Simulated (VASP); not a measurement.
# CsRb3 (Fm-3m) in VASP: further runs, part 2 of 2

VASP 6.6.1. Earlier steps stand in the parts before.

**3. Single point, PBEsol**

File INCAR:

```
ALGO = Normal ; EDIFF = 1E-7
ENCUT = 520 ; GGA = PS
ISIF = 2 ; ISMEAR = -1
LASPH = True ; LCHARG = False
LREAL = False ; LWAVE = False
NBANDS = 26 ; NELM = 60
PREC = Accurate ; SIGMA = 0.05
```

File KPOINTS:

```
k-points
0
Gamma
  2 2 2
```

File POSCAR:

```
CsRb3
1.0
    0.0000000000      5.8484160000      5.8484160000
    5.8484160000      0.0000000000      5.8484160000
    5.8484160000      5.8484160000      0.0000000000
Cs Rb
1 3
Direct
    0.0000000000      0.0000000000      0.0000000000
    0.2500000000      0.2500000000      0.2500000000
    0.7500000000      0.7500000000      0.7500000000
    0.5000000000      0.5000000000      0.5000000000
```

Potentials or basis: VASP PAW PBE potentials, release 64 (Cs_sv, Rb_sv).

Launch:

```bash
cat potpaw_PBE.64/Cs_sv/POTCAR potpaw_PBE.64/Rb_sv/POTCAR > POTCAR
mpirun -np 1 vasp_std > vasp.out
```

OUTCAR:

```text
EDIFF = 1E-7
   ENCUT = 520
   GGA = PS
   ISIF = 2
   ISMEAR = -1
   LASPH = True
   LREAL = False
   NELM = 60
   PREC = Accurate

 ion  position               nearest neighbor table
   1  0.000  0.000  0.000-
   2  0.250  0.250  0.250-   4 5.06   4 5.06   4 5.06   4 5.06
   3  0.750  0.750  0.750-   4 5.06   4 5.06   4 5.06   4 5.06
   4  0.500  0.500  0.500-   2 5.06   2 5.06   2 5.06   2 5.06   3 5.06   3 5.06   3 5.06   3 5.06

  LATTYP: Found a face centered cubic cell.
 ALAT       =    11.6968320000

  Lattice vectors:

 A1 = (   0.0000000000,   5.8484160000,   5.8484160000)
 A2 = (   5.8484160000,   0.0000000000,   5.8484160000)
 A3 = (   5.8484160000,   5.8484160000,   0.0000000000)

Analysis of symmetry for initial positions (statically):
=====================================================================
 Subroutine PRICEL returns:
 Original cell was already a primitive cell.

 Routine SETGRP: Setting up the symmetry group for a
 face centered cubic supercell.

 Subroutine GETGRP returns: Found 48 space group operations
 (whereof 48 operations were pure point group operations)
 out of a pool of 48 trial point group operations.

The static configuration has the point symmetry O_h .

Analysis of symmetry for dynamics (positions and initial velocities):
=====================================================================
 Subroutine PRICEL returns:
 Original cell was already a primitive cell.

 Routine SETGRP: Setting up the symmetry group for a
 face centered cubic supercell.

 Subroutine GETGRP returns: Found 48 space group operations
 (whereof 48 operations were pure point group operations)
 out of a pool of 48 trial point group operations.

The dynamic configuration has the point symmetry O_h .

 Subroutine INISYM returns: Found 48 space group operations
 (whereof 48 operations are pure point group operations),
 and found     1 'primitive' translations

----------------------------------------------------------------------------------------

                                     Primitive cell

  volume of cell :     400.0781

  direct lattice vectors                    reciprocal lattice vectors
     0.000000000  5.848416000  5.848416000    -0.085493234  0.085493234  0.085493234
     5.848416000  0.000000000  5.848416000     0.085493234 -0.085493234  0.085493234
     5.848416000  5.848416000  0.000000000     0.085493234  0.085493234 -0.085493234

  length of vectors
     8.270909226  8.270909226  8.270909226     0.148078626  0.148078626  0.148078626

  position of ions in fractional coordinates (direct lattice)
     0.000000000  0.000000000  0.000000000
     0.250000000  0.250000000  0.250000000
     0.750000000  0.750000000  0.750000000
     0.500000000  0.500000000  0.500000000

  ion indices of the primitive-cell ions
   primitive index   ion index
                 1           1
                 2           2
                 3           3
                 4           4

----------------------------------------------------------------------------------------

 KPOINTS: k-points

Automatic generation of k-mesh.
 Grid dimensions read from file:
 generate k-points for:    2    2    2

 Generating k-lattice:

  Cartesian coordinates                     Fractional coordinates (reciprocal lattice)
    -0.042746617  0.042746617  0.042746617     0.500000000  0.000000000  0.000000000
     0.042746617 -0.042746617  0.042746617     0.000000000  0.500000000  0.000000000
     0.042746617  0.042746617 -0.042746617     0.000000000  0.000000000  0.500000000

  Length of vectors
     0.074039313  0.074039313  0.074039313

  Shift w.r.t. Gamma in fractional coordinates (k-lattice)
     0.000000000  0.000000000  0.000000000

 Subroutine IBZKPT returns following result:
 ===========================================

 Found      3 irreducible k-points:

 Following reciprocal coordinates:
            Coordinates               Weight
  0.000000  0.000000  0.000000      1.000000
  0.500000  0.000000  0.000000      4.000000
  0.500000  0.500000  0.000000      3.000000
   k-points           NKPTS =      3   k-points in BZ     NKDIM =      3   number of bands    NBANDS=     26
   number of dos      NEDOS =    301   number of ions     NIONS =      4
   total plane-waves  NPLWV = 262144
   dimension x,y,z NGX =    64 NGY =   64 NGZ =   64
   dimension x,y,z NGXF=   128 NGYF=  128 NGZF=  128
   ions per type =               1   3
   NGX,Y,Z   is equivalent  to a cutoff of  12.86, 12.86, 12.86 a.u.
   NGXF,Y,Z  is equivalent  to a cutoff of  25.73, 25.73, 25.73 a.u.
 SYSTEM =  unknown system
   PREC   = accura    normal or accurate (medium, high low for compatibility)
   ISTART =      0    job   : 0-new  1-cont  2-samecut
   ICHARG =      2    charge: 1-file 2-atom 10-const
   ISPIN  =      1    spin polarized calculation?
   LNONCOLLINEAR =      F non collinear calculations
   LSORBIT =      F    spin-orbit coupling
   LASPH  =      T    aspherical Exc in radial PAW
   ENCUT  =  520.0 eV  38.22 Ry    6.18 a.u.  15.38 15.38 15.38*2*pi/ulx,y,z
   NELM   =     60;   NELMIN=  2; NELMDL= -5     # of ELM steps
   EDIFF  = 0.1E-06   stopping-criterion for ELM
   LREAL  =      F    real-space projection
   EDIFFG = 0.1E-05   stopping-criterion for IOM
   NSW    =      0    number of steps for IOM
   IBRION =     -1    ionic relax: 0-MD 1-quasi-New 2-CG
   NFREE  =      0    steps in history (QN), initial steepest desc. (CG)
   ISIF   =      2    stress and relaxation
   ISYM   =      2    0-nonsym 1-usesym 2-fastsym
   POTIM  = 0.5000    time-step for ionic-motion
   TEBEG  =    0.0;   TEEND  =   0.0 temperature during run
   PSTRESS=    0.0 pullay stress
   NELECT =      36.0000    total number of electrons
   NUPDOWN=      -1.0000    fix difference up-down
   EMIN   =  10.00;   EMAX   =-10.00  energy-range for DOS
   EFERMI =   0.00;   METHOD = LEGACY
   ISMEAR =    -1;   SIGMA  =   0.05  broadening in eV -4-tet -1-fermi 0-gaus
   EFERMI_NEDOS =   21; number of points for ismear=-14 and -15
   IALGO  =     38    algorithm
   IMIX   =      4    mixing-type and parameters
     AMIX     =   0.40;   BMIX     =  1.00
     AMIX_MAG =   1.60;   BMIX_MAG =  1.00
  volume/ion in A,a.u.               =     100.02       674.97
  Fermi-wavevector in a.u.,A,eV,Ry     =   0.733602  1.386308  7.322281  0.538172
  Thomas-Fermi vector in A             =   1.826351
   LORBIT       =      0    0 simple, 1 ext, 2 COOP (PROOUT), +10 PAW based schemes
   GGA     = PS    functional components
   LHFCALC =     F    Hartree Fock is set to
   AEXX    =    0.0000 exact exchange contribution
   IVDW    =     0    specifies the selected vdW correction
   LEPSILON=     F    determine dielectric tensor
   LRPA    =     F    only Hartree local field effects (RPA)
 non-spin polarized calculation
  energy-cutoff  :      520.00
  volume of cell :      400.08
 maximum number of plane-waves:     10849
 NGX is ok and might be reduce to    64
   NGX = 31   NGY = 31   NGZ = 31

 number of electron      35.9999999 magnetization

 Free energy of the ion-electron system (eV)
  ---------------------------------------------------
  ext. energy  EPLUGINS =         0.00000000
  ---------------------------------------------------
  free energy    TOTEN  =        -4.29801226 eV

  energy without entropy =       -4.27256960  energy(sigma->0) =       -4.28529093

 E-fermi :   0.0552     XC(G=0):  -5.4324

 val. band max:       -0.5469773990   @ k =   0.5000   0.5000   0.0000
 cond. band min:       0.0916678437   @ k =   0.5000   0.5000   0.0000
 fundamental gap:      0.6386452427
 Fermi energy:         0.0551507923

 k-point     1 :       0.0000    0.0000    0.0000
  band No.  band energies     occupation
      1     -28.8825      2.00000
      2     -28.8820      2.00000
      3     -28.8608      2.00000
      4     -23.8531      2.00000
      5     -12.9780      2.00000
      6     -12.9780      2.00000
[... 18 lines left out ...]
     25       1.3616      0.00000
     26       2.2359      0.00000

 k-point     2 :       0.5000    0.0000    0.0000
  band No.  band energies     occupation
      1     -28.8822      2.00000
      2     -28.8822      2.00000
      3     -28.8609      2.00000
      4     -23.8531      2.00000
      5     -12.9841      2.00000
      6     -12.9841      2.00000
[... 18 lines left out ...]
     25       1.9223      0.00000
     26       1.9223      0.00000

 k-point     3 :       0.5000    0.5000    0.0000
  band No.  band energies     occupation
      1     -28.8822      2.00000
      2     -28.8821      2.00000
      3     -28.8609      2.00000
      4     -23.8531      2.00000
      5     -12.9914      2.00000
      6     -12.9914      2.00000
[... 18 lines left out ...]
     25       2.1447      0.00000
     26       2.2488      0.00000

------------------------ aborting loop because EDIFF is reached ----------------------------------------

  FORCE on cell =-STRESS in cart. coord.  units (eV):
  Direction    XX          YY          ZZ          XY          YZ          ZX
  --------------------------------------------------------------------------------------
  -------------------------------------------------------------------------------------
  Total       -0.6747549     -0.6747549     -0.6747549     -0.0000000      0.0000000     -0.0000000
  in kB       -2.7021651     -2.7021651     -2.7021651     -0.0000000      0.0000000     -0.0000000
  external PRESSURE =      -2.7021651 kB  Pullay stress =       0.0000000 kB

 VOLUME and BASIS-vectors are now :
 -----------------------------------------------------------------------------
  energy-cutoff  :      520.00
  volume of cell :      400.08
      direct lattice vectors                 reciprocal lattice vectors
     0.000000000  5.848416000  5.848416000    -0.085493234  0.085493234  0.085493234
     5.848416000  0.000000000  5.848416000     0.085493234 -0.085493234  0.085493234
     5.848416000  5.848416000  0.000000000     0.085493234  0.085493234 -0.085493234

 POSITION                                       TOTAL-FORCE (eV/Angst)
 -----------------------------------------------------------------------------------
      0.00000      0.00000      0.00000        -0.000000      0.000000     -0.000000
      2.92421      2.92421      2.92421        -0.000000     -0.000000     -0.000000
      8.77262      8.77262      8.77262         0.000000      0.000000      0.000000
      5.84842      5.84842      5.84842        -0.000000      0.000000     -0.000000
 -----------------------------------------------------------------------------------
    total drift:                               -0.000000      0.000000     -0.000000

  FREE ENERGIE OF THE ION-ELECTRON SYSTEM (eV)
  ---------------------------------------------------
  free  energy   TOTEN  =        -4.2980122605 eV

  energy  without entropy=       -4.2725695962  energy(sigma->0) =       -4.28529093
```

stdout:

```text
POSCAR found type information on POSCAR CsRb
 POSCAR found :  2 types and       4 ions
 scaLAPACK will be used
 -----------------------------------------------------------------------------
|                                                                             |
|                                                                             |
|     You enforced a specific xc type in the INCAR file but a different       |
|     I HOPE YOU KNOW WHAT YOU ARE DOING!                                     |
|                                                                             |
 -----------------------------------------------------------------------------

 LDA part: xc-table for (Slater+PW92), standard interpolation
 POSCAR, INCAR and KPOINTS ok, starting setup
 FFT: planning ... GRIDC
 FFT: planning ... GRID_SOFT
 FFT: planning ... GRID
 WAVECAR not read
 entering main loop
```

Wall time 31 s (1 thread of Intel Xeon 6975P-C (Granite Rapids), shared host); peak memory 0.54 GiB.

Results:

* Free energy: -4.2980 eV
* Pressure: -0.3 GPa
* Band gap on the k mesh: zero (band 18 reaches 1.03 eV, above the bottom of band 19 at 0.09 eV)

Levels at points of the mesh, in eV from the Fermi level:
```tsv
k point	band 16	band 17	band 18	band 19	band 20	band 21
(0.00, 0.00, 0.00)	-10.69	-1.90	0.98	0.98	0.98	1.03
(0.50, 0.00, 0.00)	-10.69	-0.91	-0.91	0.83	0.83	1.13
(0.50, 0.50, 0.00)	-10.69	-0.63	-0.60	0.04	0.24	0.73
```

Caveat: the k points lie up to 0.47 Å⁻¹ apart; the PAW data sets were made with another functional, which shifts forces and pressure a little; spin-orbit coupling is left out, which moves the levels of the heavy elements.

**4. Single point, PBEsol**

File INCAR:

```
ALGO = Normal
EDIFF = 1E-6
ENCUT = 520
GGA = PS
ISIF = 2
ISMEAR = -1
LASPH = True
LCHARG = False
LREAL = False
LWAVE = False
NBANDS = 26
NELM = 80
PREC = Accurate
SIGMA = 0.05
```

File KPOINTS:

```
k-points
0
Gamma
  3 3 3
```

POSCAR is that of step 3.

Launch:

```bash
cat potpaw_PBE.64/Cs_sv/POTCAR potpaw_PBE.64/Rb_sv/POTCAR > POTCAR
mpirun -np 1 vasp_std > vasp.out
```

Wall time 32 s (1 thread of Intel Xeon 6975P-C (Granite Rapids), shared host); peak memory 0.55 GiB.

It converged, with:

```yaml
Free_energy: -4.0407 eV
Pressure: -0.2 GPa
Band_gap_on_the_k_mesh: zero (band 18 reaches 1.03 eV, above the bottom of band 19 at -0.30 eV)
```

Levels at points of the mesh, in eV from the Fermi level:
| k point | band 14 | band 15 | band 16 | band 17 | band 18 | band 19 | band 20 | band 21 |
| --- | --- | --- | --- | --- | --- | --- | --- | --- |
| (0.00, 0.00, 0.00) | -10.43 | -10.43 | -10.43 | -1.68 | 1.21 | 1.21 | 1.21 | 1.26 |

Caveat: the PAW data sets were made with another functional, which shifts forces and pressure a little; spin-orbit coupling is left out, which moves the levels of the heavy elements.

**5. Single point, PBEsol**

File INCAR:

```
SYSTEM = CsRb3
ALGO = Normal ; EDIFF = 1E-6
ENCUT = 520 ; GGA = PS
ISIF = 2 ; ISMEAR = -1
LASPH = .True. ; LCHARG = .True.
LELF = .True. ; LREAL = .False.
LVHAR = .True. ; LWAVE = .False.
NBANDS = 26 ; NELM = 100
PREC = Accurate ; SIGMA = 0.05
```

File KPOINTS:

```
k-points
0
Gamma
  4 4 4
  0 0 0
```

POSCAR is that of step 4.

Launch:

```bash
cat potpaw_PBE.64/Cs_sv/POTCAR potpaw_PBE.64/Rb_sv/POTCAR > POTCAR
mpirun -np 1 vasp_std > vasp.out
```

Wall time 62 s (1 thread of Intel Xeon 6975P-C (Granite Rapids), shared host); peak memory 0.59 GiB.

Results (log left out):

| Property | Result |
| --- | --- |
| Free energy | -4.0087 eV |
| Pressure | -0.2 GPa |
| Band gap on the k mesh | zero (band 18 reaches 1.04 eV, above the bottom of band 19 at -0.31 eV) |

Levels at points of the mesh, in eV from the Fermi level:
| k point | band 14 | band 15 | band 16 | band 17 | band 18 | band 19 | band 20 | band 21 | band 22 | band 23 |
| --- | --- | --- | --- | --- | --- | --- | --- | --- | --- | --- |
| (0.00, 0.00, 0.00) | -10.60 | -10.60 | -10.60 | -1.85 | 1.04 | 1.04 | 1.04 | 1.09 | 1.09 | 1.36 |
| (0.50, 0.00, 0.00) | -10.60 | -10.60 | -10.60 | -0.86 | -0.86 | 0.89 | 0.89 | 1.19 | 1.19 | 1.31 |
| (0.50, 0.50, 0.00) | -10.60 | -10.60 | -10.60 | -0.57 | -0.55 | 0.09 | 0.30 | 0.79 | 0.79 | 1.94 |

Caveat: the PAW data sets were made with another functional, which shifts forces and pressure a little; spin-orbit coupling is left out, which moves the levels of the heavy elements.

**6. Overview**

| k mesh | gap on the mesh (eV) | pressure (GPa) |
| --- | --- | --- |
| 1 × 1 × 1 | none | -0.6 |
| 2 × 2 × 2 | none | -0.3 |
| 3 × 3 × 3 | none | -0.2 |
| 4 × 4 × 4 | none | -0.2 |

Alike in all rows: task single point; level PBEsol; potentials or basis VASP PAW PBE potentials, release 64 (Cs_sv, Rb_sv); no spin polarisation; cell as given; cutoff (eV) 520; smearing fermi-dirac 0.05 eV.

Caveats: some runs use coarse meshes; the PAW data sets were made with another functional, which shifts forces and pressure a little; spin-orbit coupling is left out, which moves the levels of the heavy elements.

Absolute energies hang on the potentials; compare differences alone.
